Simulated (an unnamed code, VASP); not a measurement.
# MnSe in two plane-wave programs, part 2 of 2

Aim: how closely do two programs agree when they are given the same cell, functional and k mesh? The cell is taken from a series of runs on this material, whose earlier steps may have relaxed, scaled, displaced or heated it; both programs get it as it stands.

VASP 6.6.1 and the unnamed code.

So far: The structure; the unnamed code: single point, r2SCAN0.

## 3. VASP: single point, r2SCAN0

Level of this step: r2SCAN0, spin-polarised from a ferromagnetic start; plane waves and PAW (Mn_pv, Se) (VASP).

The same cell, functional, mesh and smearing now go to VASP, with its own data sets.

Lines of VASP's logs that name or quote its potential files are left out.

The run reads the wave functions of an earlier VASP run, which isn't shown here.

INCAR

```
SYSTEM = MnSe
PREC = Accurate
ENCUT = 400
EDIFF = 1E-06
NELM = 100
ISMEAR = -1
SIGMA = 0.05
LREAL = .FALSE.
ALGO = Normal
LHFCALC = .TRUE.
AEXX = 0.25
METAGGA = R2SCAN
LASPH = .TRUE.
NBANDS = 33
ISPIN = 2
MAGMOM = 4.48 4.48 0.04 0.04
LMAXMIX = 4
PRECFOCK = Fast
LORBIT = 11
LWAVE = .FALSE.
LCHARG = .FALSE.
KPAR = 16
ISIF = 2
```

POSCAR

```
MnSe
1.0
    0.0000000000     -2.9100000000     -2.9100000000
    0.0000000000      2.9100000000     -2.9100000000
    5.8200000000      0.0000000000      0.0000000000
Mn Se
2 2
Direct
    0.5000000000      0.5000000000      0.5000000000
    0.0000000000      0.0000000000      0.0000000000
    0.0000000000      0.5000000000      0.7500000000
    0.5000000000      0.0000000000      0.2500000000
```

KPOINTS

```
Automatic mesh
0
Gamma
6 6 4
0 0 0
```

The projector-augmented-wave data sets are Mn_pv and Se (PBE family, release 64).

Command:

```bash
$ mpirun -np 16 vasp_std
```

Numbers of over 12 decimals in the logs are rounded to 6 here.

Output:

```text
[banner, memory and clock lines left out]
running   16 mpi-ranks, on    1 nodes
 distrk:  each k-point on    1 cores,   16 groups
 distr:  one band on    1 cores,    1 groups

 POSCAR found type information on POSCAR MnSe
 POSCAR found :  2 types and       4 ions
|                                                                             |
|           W    W    AA    RRRRR   N    N  II  N    N   GGGG   !!!           |
|           W    W   A  A   R    R  NN   N  II  NN   N  G    G  !!!           |
|           W    W  A    A  R    R  N N  N  II  N N  N  G       !!!           |
|           W WW W  AAAAAA  RRRRR   N  N N  II  N  N N  G  GGG   !            |
|           WW  WW  A    A  R   R   N   NN  II  N   NN  G    G                |
|           W    W  A    A  R    R  N    N  II  N    N   GGGG   !!!           |
|                                                                             |
|     For optimal performance we recommend to set                             |
|       NCORE = 2 up to number-of-cores-per-socket                            |
|     NCORE specifies how many cores store one orbital (NPAR=cpu/NCORE).      |
|     This setting can greatly improve the performance of VASP for DFT.       |
|     The default, NCORE=1 might be grossly inefficient on modern             |
|     multi-core architectures or massively parallel machines. Do your        |
|     Unfortunately you need to use the default for GW and RPA                |
|     calculations (for HF NCORE is supported but not extensively tested      |
|     yet).                                                                   |
|                                                                             |

|                                                                             |
|               ----> ADVICE to this user running VASP <----                  |
|                                                                             |
|     You enforced a specific xc type in the INCAR file but a different       |
|     [... a line on the potential file left out ...]
|     I HOPE YOU KNOW WHAT YOU ARE DOING!                                     |
|                                                                             |

 LDA part: xc-table for (None), standard interpolation
 found WAVECAR, reading the header
 POSCAR, INCAR and KPOINTS ok, starting setup
 FFT: planning ... GRIDC
 FFT: planning ... GRID_SOFT
 FFT: planning ... GRID
 reading WAVECAR
 the WAVECAR file was read successfully
 initial charge from wavefunction
 entering main loop
       N       E                     dE             d eps       ncg     rms          rms(c)
DAV:   1    -0.691721996044E+02   -0.69172E+02   -0.15669E+00  4048   0.148E+01    0.563E+00
DAV:   2    -0.693952737778E+02   -0.22307E+00   -0.47034E-01  4204   0.477E+00    0.415E+00
DAV:   3    -0.693948528412E+02    0.42094E-03   -0.73576E-02  4231   0.158E+00    0.234E+00
DAV:   4    -0.693941519463E+02    0.70089E-03   -0.71705E-03  4283   0.495E-01    0.138E+00
DAV:   5    -0.693934144587E+02    0.73749E-03   -0.20501E-03  4160   0.295E-01    0.774E-01
DAV:   6    -0.693935086891E+02   -0.94230E-04   -0.33035E-04  4150   0.112E-01    0.450E-01
DAV:   7    -0.693933656597E+02    0.14303E-03   -0.93371E-05  4093   0.680E-02    0.259E-01
DAV:   8    -0.693933929769E+02   -0.27317E-04   -0.33050E-05  4077   0.340E-02    0.147E-01
DAV:   9    -0.693933558168E+02    0.37160E-04   -0.11355E-05  4099   0.232E-02    0.845E-02
DAV:  10    -0.693933692517E+02   -0.13435E-04   -0.46305E-06  4066   0.125E-02    0.483E-02
DAV:  11    -0.693933565558E+02    0.12696E-04   -0.16029E-06  3605   0.885E-03    0.285E-02
DAV:  12    -0.693933625148E+02   -0.59590E-05   -0.70399E-07  3096   0.517E-03    0.166E-02
DAV:  13    -0.693933576781E+02    0.48367E-05   -0.27769E-07  2831   0.384E-03    0.100E-02
DAV:  14    -0.693933602291E+02   -0.25510E-05   -0.12829E-07  2368   0.229E-03    0.601E-03
DAV:  15    -0.693933583515E+02    0.18777E-05   -0.50404E-08  2099   0.160E-03    0.374E-03
DAV:  16    -0.693933594374E+02   -0.10860E-05   -0.22708E-08  2057   0.969E-04    0.233E-03
DAV:  17    -0.693933587206E+02    0.71684E-06   -0.85021E-09  2039   0.653E-04
   1 F= -.69393359E+02 E0= -.69393359E+02  d E =-.123766E-10  mag=    10.0000
```

Parts of OUTCAR (step 3):

```text
ion  position               nearest neighbor table
   1  0.500  0.500  0.500-   3 2.52   4 2.52   4 2.52   3 2.52
   2  0.000  0.000  0.000-   3 2.52   4 2.52   3 2.52   4 2.52
   3  0.000  0.500  0.750-   1 2.52   2 2.52   2 2.52   1 2.52
   4  0.500  0.000  0.250-   1 2.52   2 2.52   1 2.52   2 2.52

  LATTYP: Found a simple tetragonal cell.
 ALAT       =     4.1153614665
 C/A-ratio  =     1.4142135624

 Subroutine GETGRP returns: Found  8 space group operations
 (whereof  8 operations were pure point group operations)

The static configuration has the point symmetry D_2d.

 Found     30 irreducible k-points:

   k-points           NKPTS =     30   k-points in BZ     NKDIM =    144   number of bands    NBANDS=     33

   dimension x,y,z NGX =    28 NGY =   28 NGZ =   40
   dimension x,y,z NGXF=    56 NGYF=   56 NGZF=   80

   ENCUT  =  400.0 eV  29.40 Ry    5.42 a.u.   6.71  6.71  9.49*2*pi/ulx,y,z

   NELECT =      38.0000    total number of electrons

 k-points in reciprocal lattice and weights: Automatic mesh
   0.00000000  0.00000000  0.00000000       0.007
   0.16666667  0.00000000  0.00000000       0.028
   0.33333333  0.00000000  0.00000000       0.028
   0.50000000  0.00000000  0.00000000       0.014
   0.16666667  0.16666667  0.00000000       0.028
   0.33333333  0.16666667  0.00000000       0.056
   0.50000000  0.16666667  0.00000000       0.028
   0.33333333  0.33333333  0.00000000       0.028
   0.50000000  0.33333333  0.00000000       0.028
[...]
0.50000000  0.33333333  0.50000000       0.028
   0.50000000  0.50000000  0.50000000       0.007

  exchange ACFDT corr.  =         0.00000000  see jH, gK, PRB 81, 115126

 average (electrostatic) potential at core
       1 -68.0319       2 -68.0319       3 -53.3759       4 -53.3759

 E-fermi :   3.7390

 spin component 1
 k-point     1 :       0.0000    0.0000    0.0000
  band No.  band energies     occupation
    ...
     20      -0.1225      1.00000
     21      -0.1225      1.00000
     22       2.6629      1.00000
     23       2.6629      1.00000
     24       2.6656      1.00000
     25       5.2675      0.00000
     26       6.7274      0.00000
     27       8.3919      0.00000
     28      10.2457      0.00000
     29      10.2457      0.00000
    ...

 k-point     2 :       0.1667    0.0000    0.0000
  band No.  band energies     occupation
    ...
     20      -0.5766      1.00000
     21       0.1377      1.00000
     22       1.5192      1.00000
     23       2.2047      1.00000
     24       2.5495      1.00000
     25       6.3066      0.00000
     26       7.3133      0.00000
     27       9.1850      0.00000
     28      10.0307      0.00000
     29      10.4665      0.00000
    ...

 k-point     3 :       0.3333    0.0000    0.0000
  band No.  band energies     occupation
    ...
     20      -0.7304      1.00000
     21      -0.0103      1.00000
     22       0.7769      1.00000
     23       1.0722      1.00000
     24       2.1763      1.00000
     25       7.7411      0.00000
     26       8.1122      0.00000
     27      10.1080      0.00000
     28      10.5083      0.00000
     29      10.6218      0.00000
    ...

 k-point     4 :       0.5000    0.0000    0.0000
  band No.  band energies     occupation
    ...
     20      -1.1835      1.00000
     21      -0.0989      1.00000
     22      -0.0989      1.00000
     23       1.5373      1.00000
     24       1.5373      1.00000
     25       8.7338      0.00000
     26       8.7338      0.00000
     27       9.9308      0.00000
     28       9.9308      0.00000
     29      10.9711      0.00000
    ...

 k-point     5 :       0.1667    0.1667    0.0000
  band No.  band energies     occupation
    ...
     20      -0.6108      1.00000
     21      -0.1796      1.00000
     22       1.1943      1.00000
     23       1.8728      1.00000
     24       1.8737      1.00000
     25       7.0250      0.00000
     26       8.1642      0.00000
     27       9.2703      0.00000
     28       9.7026      0.00000
     29      11.3185      0.00000
    ...

 k-point     6 :       0.3333    0.1667    0.0000
  band No.  band energies     occupation
    ...
     20      -0.7290      1.00000
     21      -0.0635      1.00000
     22       0.2259      1.00000
     23       0.9545      1.00000
     24       1.4415      1.00000
     25       7.8532      0.00000
     26       9.0318      0.00000
     27       9.1373      0.00000
     28      10.1526      0.00000
     29      11.0460      0.00000
    ...

  Total        2.2946931      2.4026827      2.4026827      0.0000000      0.0000000      0.0000000
  in kB       37.2989184     39.0542275     39.0542275      0.0000000      0.0000000      0.0000000
  external PRESSURE =      38.4691244 kB  Pullay stress =       0.0000000 kB

  energy-cutoff  :      400.00
  volume of cell :       98.57
      direct lattice vectors                 reciprocal lattice vectors
     0.000000000 -2.910000000 -2.910000000     0.000000000 -0.171821306 -0.171821306
     0.000000000  2.910000000 -2.910000000     0.000000000  0.171821306 -0.171821306
     5.820000000  0.000000000  0.000000000     0.171821306  0.000000000  0.000000000

 POSITION                                       TOTAL-FORCE (eV/Angst)
 -----------------------------------------------------------------------------------
      2.91000      0.00000     -2.91000        -0.000000      0.000000     -0.000000
      0.00000      0.00000      0.00000        -0.000000     -0.000000     -0.000000
      4.36500      1.45500     -1.45500         0.000000     -0.000000     -0.000000
      1.45500     -1.45500     -1.45500         0.000000      0.000000      0.000000
 -----------------------------------------------------------------------------------
    total drift:                                0.000049     -0.000000     -0.000000

  FREE ENERGIE OF THE ION-ELECTRON SYSTEM (eV)
  ---------------------------------------------------
  free  energy   TOTEN  =       -69.3933587206 eV

  energy  without entropy=      -69.3933587206  energy(sigma->0) =      -69.39335872

 total charge
# of ion       s       p       d       tot
------------------------------------------
    1        0.273   6.211   4.857  11.342
    2        0.273   6.211   4.857  11.342
    3        1.436   2.598   0.023   4.057
    4        1.436   2.598   0.023   4.057
--------------------------------------------------
tot          3.418  17.618   9.761  30.797

 magnetization (x)
# of ion       s       p       d       tot
------------------------------------------
    1        0.048   0.058   4.472   4.577
    2        0.048   0.058   4.472   4.577
    3        0.008   0.014   0.015   0.037
    4        0.008   0.014   0.015   0.037
--------------------------------------------------
tot          0.112   0.143   8.973   9.229

[... 6 further parts left out ...]
```

The magnetic state follows from one typed start and may not be the lowest.

## 4. Side by side

Known differences besides the potentials themselves: exact exchange at q = 0 is treated differently, which shows on coarse meshes; VASP keeps PBE cores, the unnamed code makes them for the functional; the data sets hold 62 valence electrons in the unnamed code (on its default PAW (the set named soft_2) files) and 38 in VASP; the cutoff is 500 eV in the unnamed code and 400 eV in VASP; VASP takes a coarser grid for exact exchange (PRECFOCK = Fast); site moments are counted in spheres of each program's own size. Total energies have different zeros and are not compared.

The two programs side by side:

```csv
quantity,unnamed code,VASP,difference
gap on the k mesh (eV),2.584,2.602,-0.018
total moment (μB),10.00,10.00,0.00
moment on Mn1 (μB),4.48,4.58,-0.10
moment on Mn2 (μB),4.48,4.58,-0.10
```

A gap on the mesh is an upper bound, since the band edges may lie between its points.

## 5. Results

```yaml
difference_in_gap_on_the_k_mesh_single_point_r2scan0: -0.018 eV
```

What this shows: The difference in gap on the k mesh is -0.018 eV (single point, r2SCAN0), within the 0.08 eV picked in this series as the mark of a large difference. The data sets hold unlike numbers of valence electrons (62 in the unnamed code and 38 in VASP), so part of the differences may come from the potentials. Such differences can come from data sets, numerical settings and the points named under the comparisons, not from the functional's error against experiment.

[Lines on the potential files, build, host, timing and source positions are cut from VASP's logs without a mark.]

[Logs are printed without paths, hosts, clocks, repeated set-up lines and the standing remarks that a program may print on its own settings, such as how far it seeks lower states.]

[Hosts, paths, dates, database ids (printed as entryN), source tags and the programs' standing remarks are cut or masked in the printed files.]

[VASP runs that did not converge can be left out without a line of their own.]
